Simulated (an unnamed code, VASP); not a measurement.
# Cross-check of NiTe2 between VASP and the unnamed code

Wanted: the spread between two codes on one cell, functional and k mesh. The structure shown is the start of the unnamed-code relaxation below; VASP solves that cell, so the two are compared at the walk's first step.

Calculated with the unnamed code; plane waves, with VASP 6.6.1 beside it; PBE.

### 1. The structure

The cell holds 3 atoms: 2 Te and 1 Ni. Its edges and angles: a = 3.905 Å, b = 3.905 Å, c = 28.865 Å, α = 90.0°, β = 90.0°, γ = 120.0°. Vacuum lies along c. The height across the vacuum is the one that the program set for its solve, not the one typed.

### 2. The unnamed code: relaxation, PBE

The unnamed code runs on its default PAW (the set named soft_2) files.

The two programs are compared at the cell with which this relaxation starts, whose forces are those of its first step.

input.yaml

```yaml
crystal:
  lattice:
    - [3.9048835, 0.0, 0.0]
    - [-1.95244175, 3.38172831, 0.0]
    - [0.0, 0.0, 18.6005]
  atoms:
    - { symbol: Te, position: [0.0, 0.0, 0.56807159] }
    - { symbol: Te, position: [0.66666667, 0.33333333, 0.43192841] }
    - { symbol: Ni, position: [0.33333333, 0.66666667, 0.5], spin: 1.0 }
  periodic: [true, true, false]
magnetization:
  spin_polarized: true
kpoints:
  mp_grid: { grid: [8, 8, 1] }
scf:
  occupations: { method: fermi_dirac, width: 0.05 }
hamiltonian:
  xc: pbe
  pseudopotentials: { kind: paw }
output:
  forces: true
  stress: true
relax:
  f_tol: 0.02
  max_steps: 50
  cell: {}
```

Started as:

```sh
$ dft run input.yaml --threads 4 --pin off --max-ram 8192MiB --backend cpu --events-out ev --progress --plain --runs-dir out
```

Numbers of over 12 decimals in the logs are rounded to 6 here.

What it wrote:

```text
Warning: crystal.periodic: the lattice vector that does not repeat stood 0.000° off the slab's normal, 18.601 Å along it as the deck builds it. The run solves the slab on a vector along the normal, 28.865 Å long, with every atom where it was (on the deck's vector they left 16.07 Å outside them, and the widest stretch free of ions among them is 1.27 Å). A fractional position that the run reports is one of the run's ce [...]
crystal.periodic: the lattice vector that does not repeat stood 0.000° off the slab's normal, 18.601 Å along it as the deck builds it. The run solves the slab on a vector along the normal, 28.865 Å long, with every atom where it was (on the deck's vector they left 16.07 Å outside them, and the widest stretch free of ions among them is 1.27 Å). A fractional position that the run reports is one of the run's cell, which [...]
Engine: dft, x86_64-unknown-linux-gnu
Pseudopotentials: kind: paw
Pseudopotential: Te, paw, valence charge 16, recommended cutoff 420 eV (normal), Te.paw
Pseudopotential: Ni, paw, valence charge 18, recommended cutoff 420 eV (normal), Ni.paw
Functional definition: PBE
  parameter kappa = 0.804
  parameter beta = 0.066725
  exchange = pbe_x(kappa = kappa, mu = beta*pi^2/3)
  correlation = pbe_c(beta = beta)
Crystal: 3 atoms, lattice volume = 381.165 Å³
Basis set: ecut = 420 eV, 7549 PW (Γ), exchange–correlation on 54×54×400 points (8 copies of the dense FFT grid, shifted against one another)
Bands: 31, of which v1, the nominal top of the filled ones, is band 25 counted from 1 (24 counted from 0)
Symmetry: 12 space group operations
Space group: P-3m1 (ITA 164), of the structure as read, at distance tolerance 7.3e-5 Å
Magnetic group: BNS 164.85 (UNI 1315), of the structure as read, at distance tolerance 7.3e-5 Å
k-points: 10 of 64
Non-local potential: Te, projectors of the file, l = 0: 2, l = 1: 2, l = 2: 2, l = 3: 2
Non-local potential: Ni, projectors of the file, l = 0: 3, l = 1: 2, l = 2: 3, l = 3: 1
PAW form: soft (Blöchl's): semilocal exchange-correlation on the pseudo side does not see the compensation charge
PAW one-centre angular grid: Te, 590 points (default); XC on 64 Gauss nodes
PAW one-centre angular grid: Ni, 590 points (default); XC on 64 Gauss nodes
Initial density: superposition of atomic densities (neutral atoms: chi_scale 0, normalization atom)
Starting moments: Σ|m| = 1 μB on 1 of 3 sites
Initial wavefunctions: pseudopotential atomic-orbital guess
Functional: x = pbe(κ = 0.804, μ = 0.219515), c = pbe(β = 0.066725)
SCF iter   1: F=—  HF=-19798.091813 eV  |F-HF|=—  |Δ(HF+E_count)|=         —  Δρ=1.91e-2 (↑8.55e-3 ↓1.91e-2)  dr2=1.71e0  dr2_m=4.61e-1  M=0.108 μB ∫|m|=0.820 μB  β_m=0.30  ethr=3.10e-3  ⟨swp⟩=17.0  Hψ=4409  notcnv=0
Mixer restart at iter 1: flushing history
[...]
preconditioner: auto → Resta (q_TF=auto, 1.973 Å⁻¹)  ε∞=2.3  [insulator: Δε(μ)=0.215 eV  Ē_g=8.158 eV  σ=0.050 eV  W_gap=0.73  n_scr=36 (ndim 8)  ℏωp=9.3 eV  f_vac=0.761  D(μ)=1.33/eV (n_scr^D=6)  ε∞_Penn≈2.3  vacuum switching on, ρ_ref=4.8e-3 e/Å³]
spin=Collinear: Resta preconditioning applied to the charge; magnetization (m = ρ↑ − ρ↓) channel mixes plain (no charge-response kernel on spin).
SCF iter   2: F=—  HF=-19800.107062 eV  |F-HF|=—  |Δ(HF+E_count)|=   5.87e-7  Δρ=1.21e-4 (↑1.21e-4 ↓9.36e-5)  dr2=1.00e-4  dr2_m=3.21e-6  M=-0.000 μB ∫|m|=0.000 μB  β_m=0.41  ethr=2.40e-7  ⟨swp⟩=3.1  Hψ=1286  notcnv=0
SCF iter   3: F=—  HF=-19800.107048 eV  |F-HF|=—  |Δ(HF+E_count)|=   1.38e-5  Δρ=7.89e-5 (↑4.60e-5 ↓7.89e-5)  dr2=2.06e-5  dr2_m=2.71e-6  M=-0.000 μB ∫|m|=0.000 μB  β_m=0.41  ethr=2.00e-7  ⟨swp⟩=2.9  Hψ=1212  notcnv=0
SCF iter   4: F=—  HF=-19800.107048 eV  |F-HF|=—  |Δ(HF+E_count)|=   1.45e-7  Δρ=2.44e-5 (↑2.21e-5 ↓2.44e-5)  dr2=1.88e-6  dr2_m=6.27e-7  M=-0.000 μB ∫|m|=0.000 μB  β_m=0.45  ethr=4.13e-8  ⟨swp⟩=3.0  Hψ=1000  notcnv=0
SCF iter   5: F=—  HF=-19800.107049 eV  |F-HF|=—  |Δ(HF+E_count)|=   8.11e-7  Δρ=7.72e-6 (↑6.52e-6 ↓7.72e-6)  dr2=1.98e-7  dr2_m=6.72e-8  M=-0.000 μB ∫|m|=0.000 μB  β_m=0.61  ethr=3.76e-9  ⟨swp⟩=2.8  Hψ=1103  notcnv=0
SCF iter   6: F=—  HF=-19800.107049 eV  |F-HF|=—  |Δ(HF+E_count)|=   1.35e-7  Δρ=3.08e-6 (↑3.08e-6 ↓1.12e-6)  dr2=4.22e-8  dr2_m=4.25e-9  M=-0.000 μB ∫|m|=0.000 μB  β_m=0.72  ethr=3.96e-10  ⟨swp⟩=3.1  Hψ=1275  notcnv=0
SCF iter   7: F=—  HF=-19800.107049 eV  |F-HF|=—  |Δ(HF+E_count)|=   7.36e-9  Δρ=4.03e-7 (↑2.10e-7 ↓4.03e-7)  dr2=1.99e-10  dr2_m=2.66e-10  M=-0.000 μB ∫|m|=0.000 μB  β_m=0.85  ethr=8.43e-11  ⟨swp⟩=3.1  Hψ=1013  notcnv=0
SCF iter   8: F=-19800.107049 eV  HF=-19800.107049 eV  |F-HF|=5.46e-11  |Δ(HF+E_count)|=   1.18e-9  Δρ=9.89e-8 (↑3.30e-8 ↓9.89e-8)  dr2=3.56e-11  dr2_m=5.90e-12  M=-0.000 μB ∫|m|=0.000 μB  ethr=1.00e-12  ⟨swp⟩=2.6  Hψ=2414  notcnv=0
the starting moments were not kept: the SCF closed with an absolute magnetisation of 2.4e-6 μB, where they sum to 1 μB in size (1 site). That is at most 0.1 of that sum. Measured as dr2_m measures the in/out step, that magnetisation stands 5.8e-12 eV from none, at or under the dr2_threshold of 2.6e-8 eV: it is no larger than a step whose dr2_m would equal this threshold.
SCF 9 converged in 8 iterations: F = -19800.107049 eV  dr2 = 3.56e-11
relax step   9: F+E_penalty+E_count = -19800.10704906 eV  Δ(F+E_penalty+E_count) = -6.727e-5 eV  max|allowed force component| = 1.017e-2 eV/Å  Δτ_max = 0.0096 Å  P = -0.005 N/m  Ω = 349.945 Å³  energy of the carried Pulay correction = +1.273e-3 eV  fix = [c, alpha, beta]  reactions: c -0.000 N/m  (8 SCF iters, dr2 threshold 2.60e-8 eV, accepted)
Initial wavefunctions: pseudopotential atomic-orbital guess (no wavefunctions were taken with the density)
iter 1 solved again at ethr=4.29e-7 eV; its pass at ethr=3.10e-3 eV (dr2=2.14e-4 eV) is discarded
[...]
preconditioner: auto → Resta (q_TF=auto, 1.973 Å⁻¹)  ε∞=2.3  [insulator: Δε(μ)=0.216 eV  Ē_g=8.159 eV  σ=0.050 eV  W_gap=0.73  n_scr=36 (ndim 8)  ℏωp=9.3 eV  f_vac=0.761  D(μ)=1.34/eV (n_scr^D=6)  ε∞_Penn≈2.3  vacuum switching on, ρ_ref=4.8e-3 e/Å³]
spin=Collinear: Resta preconditioning applied to the charge; magnetization (m = ρ↑ − ρ↓) channel mixes plain (no charge-response kernel on spin).
SCF iter   2: F=—  HF=-19800.105684 eV  |F-HF|=—  |Δ(HF+E_count)|=   3.16e-5  Δρ=3.00e-5 (↑3.00e-5 ↓3.00e-5)  dr2=9.40e-6  dr2_m=3.21e-12  M=-0.000 μB ∫|m|=0.000 μB  β_m=0.43  ethr=4.57e-8  ⟨swp⟩=3.7  Hψ=1284  notcnv=0
SCF iter   3: F=—  HF=-19800.105688 eV  |F-HF|=—  |Δ(HF+E_count)|=   4.28e-6  Δρ=1.98e-5 (↑1.97e-5 ↓1.98e-5)  dr2=3.04e-6  dr2_m=2.42e-12  M=-0.000 μB ∫|m|=0.000 μB  β_m=0.40  ethr=1.88e-8  ⟨swp⟩=2.9  Hψ=1180  notcnv=0
SCF iter   4: F=—  HF=-19800.105688 eV  |F-HF|=—  |Δ(HF+E_count)|=   1.39e-7  Δρ=3.78e-6 (↑3.78e-6 ↓3.78e-6)  dr2=7.48e-8  dr2_m=1.08e-12  M=-0.000 μB ∫|m|=0.000 μB  β_m=0.47  ethr=6.08e-9  ⟨swp⟩=2.6  Hψ=964  notcnv=0
SCF iter   5: F=—  HF=-19800.105690 eV  |F-HF|=—  |Δ(HF+E_count)|=   1.26e-6  Δρ=3.68e-6 (↑3.68e-6 ↓3.66e-6)  dr2=2.19e-7  dr2_m=4.99e-13  M=-0.000 μB ∫|m|=0.000 μB  β_m=0.47  ethr=1.50e-10  ⟨swp⟩=4.6  Hψ=1570  notcnv=0
SCF iter   6: F=—  HF=-19800.105691 eV  |F-HF|=—  |Δ(HF+E_count)|=   1.39e-6  Δρ=3.59e-6 (↑3.59e-6 ↓3.58e-6)  dr2=1.75e-7  dr2_m=1.35e-13  M=-0.000 μB ∫|m|=0.000 μB  β_m=0.52  ethr=1.50e-10  ⟨swp⟩=2.9  Hψ=1186  notcnv=0
SCF iter   7: F=—  HF=-19800.105692 eV  |F-HF|=—  |Δ(HF+E_count)|=   6.94e-7  Δρ=1.12e-6 (↑1.12e-6 ↓1.12e-6)  dr2=1.45e-8  dr2_m=2.29e-15  M=0.000 μB ∫|m|=0.000 μB  β_m=0.70  ethr=1.50e-10  ⟨swp⟩=3.9  Hψ=1394  notcnv=0
SCF iter   8: F=—  HF=-19800.105692 eV  |F-HF|=—  |Δ(HF+E_count)|=   1.47e-8  Δρ=4.74e-7 (↑4.74e-7 ↓4.73e-7)  dr2=1.96e-9  dr2_m=1.74e-15  M=0.000 μB ∫|m|=0.000 μB  β_m=0.83  ethr=2.90e-11  ⟨swp⟩=3.0  Hψ=1350  notcnv=0
SCF iter   9: F=—  HF=-19800.105692 eV  |F-HF|=—  |Δ(HF+E_count)|=  3.60e-10  Δρ=1.01e-7 (↑1.01e-7 ↓1.01e-7)  dr2=8.28e-11  dr2_m=8.51e-17  M=0.000 μB ∫|m|=0.000 μB  β_m=0.91  ethr=3.92e-12  ⟨swp⟩=2.9  Hψ=941  notcnv=0
SCF iter  10: F=—  HF=-19800.105692 eV  |F-HF|=—  |Δ(HF+E_count)|=  1.96e-10  Δρ=3.94e-8 (↑3.94e-8 ↓3.92e-8)  dr2=1.20e-11  dr2_m=4.18e-17  M=0.000 μB ∫|m|=0.000 μB  β_m=0.87  ethr=1.00e-12  ⟨swp⟩=2.0  Hψ=807  notcnv=0
SCF iter  11: F=-19800.105692 eV  HF=-19800.105692 eV  |F-HF|=1.46e-11  |Δ(HF+E_count)|=  6.55e-11  Δρ=2.68e-8 (↑2.67e-8 ↓2.68e-8)  dr2=1.01e-11  dr2_m=1.31e-17  M=0.000 μB ∫|m|=0.000 μB  ethr=1.00e-12  ⟨swp⟩=7.0  Hψ=3189  notcnv=0
the starting moments were not kept: the SCF closed with an absolute magnetisation of 2.7e-9 μB, where they sum to 1 μB in size (1 site). That is at most 0.1 of that sum. Measured as dr2_m measures the in/out step, that magnetisation stands 8.3e-18 eV from none, at or under the dr2_threshold of 1.9e-11 eV: it is no larger than a step whose dr2_m would equal this threshold.
SCF 10 converged in 11 iterations: F = -19800.105692 eV  dr2 = 1.01e-11
relax step  10: F+E_penalty+E_count = -19800.10569170 eV  Δ(F+E_penalty+E_count) = +1.357e-3 eV  max|allowed force component| = 1.021e-2 eV/Å  Δτ_max = 0.0000 Å  P = -0.004 N/m  Ω = 349.945 Å³  fix = [c, alpha, beta]  reactions: c -0.000 N/m  stress off target by 3.93e-3 N/m on what of the cell is left free  SCF on the basis re-selected at this cell (its energy is not comparable with the rows above)  (11 SCF iters)
basis re-selected at this cell: Δ(F+E_penalty+E_count) = +1.357e-3 eV, ΔP = +0.001 N/m vs the last step (what re-selecting the basis moved, of the pressure what is left beyond the Pulay correction that the steps carried, after the strain that the cell walked since its last selection, with what the two solves' SCF thresholds leave and, on support functions, any second-order correction that the steps lacked; it is no m [...]
SCF converged after 11 iterations
Magnetization: 0.0000 μB (25.0000 up, 25.0000 down)
Absolute magnetization: 0.0000 μB (∫|ρ↑−ρ↓|, with the PAW one-centre terms)
Spin contamination: 0.0000 ħ² per cell (⟨S²⟩ above its minimum at these occupations)
Per-site moments (μB) at R_I (Å): [(-7.321074850014122e-11, 1.061761), (-7.321075426904226e-11, 1.061761), (1.4043706178664206e-9, 1.061761)]
Free energy (F): -19800.105692 eV
Harris-Foulkes:  -19800.105692 eV  (|F-HF|=1.46e-11)
Internal energy: -19800.093775 eV  (E = F + TS)
E sigma→0 (E₀):  -19800.099734 eV
Entropy (-TS):   -0.011916 eV (-3.972 meV/atom)
Fermi energy:    -4.458349 eV
--- Per-component energies (eV) ---
  E_band       = -1657.388272
  E_kinetic    = 644.384579
  E_local      = -115175.557878  (includes V_loc(G=0)·N_el)
  E_nonlocal   = 16.269841
  E_hartree    = 57231.643782
  E_xc         = -332.975888
  E_vxc        = -317.074898  (∫ρ·V_xc dr)
  E_paw        = -10956.357948  (= ΣΔE_a)
  E_vpaw       = -1288.697103  (= ΣTr[D̂ρ^β])
  E_aug_tail   = 0.000112  (compensation charges beyond the density's cutoff)
  E_ewald      = 48772.499626
  E_smearing   = -0.011916  (= −TS)
  E_closure    = 0.000000  (closes the sum)
  Σ components = -19800.105692   (vs F -19800.105692, Δ=0.00e0)
--- Forces (eV/Å), atoms counted from 1 ---
  atom   1  Te    -0.00000000    -0.00000000     0.01021325
  atom   2  Te     0.00000000     0.00000000    -0.01021325
  atom   3  Ni     0.00000000     0.00000000     0.00000000
  max |Σ_I F_I| component: 0.00e0 eV/Å
--- 2D stress c σ (N/m, compression-positive) ---
       -0.003928      -0.000000      -0.000000
       -0.000000      -0.003928       0.000000
       -0.000000       0.000000      -0.000000
  P = ½ c Tr σ = -0.0039 N/m
--- Relaxed structure (9 steps of the walk, 8 accepted, 1 SCFs on fresh bases) ---
  F+E_penalty+E_count = -19800.10569170 eV   max|allowed force component| = 1.021e-2 eV/Å   (the final SCF, on the basis selected at the relaxed cell)
  cell:  # Å, volume = 349.9449 Å³
    - [3.741548, 0.0, 0]
    - [-1.870774, 3.240275, 0]
    - [0, 0, 28.86466243918]
  atoms:
    - { symbol: Te, position: [4.380998739595333e-18, 0, 0.370691] }
    - { symbol: Te, position: [0.666667, 0.333333, 0.273713] }
    - { symbol: Ni, position: [0.333333, 0.666667, 0.322202] }
```

Run time: 38 s. Hardware: 4 threads of Intel Xeon 6975P-C (Granite Rapids), shared host; peak memory 0.91 GiB.

[end of part 1 of 2]

[Lines on the potential files, build, host, timing and source positions are cut from VASP's logs without a mark.]

[Logs are printed without paths, hosts, clocks, repeated set-up lines and the standing remarks that a program may print on its own settings, such as how far it seeks lower states.]

[Hosts, paths, dates, database ids (printed as entryN), source tags and the programs' standing remarks are cut or masked in the printed files.]

[VASP runs that did not converge can be left out without a line of their own.]
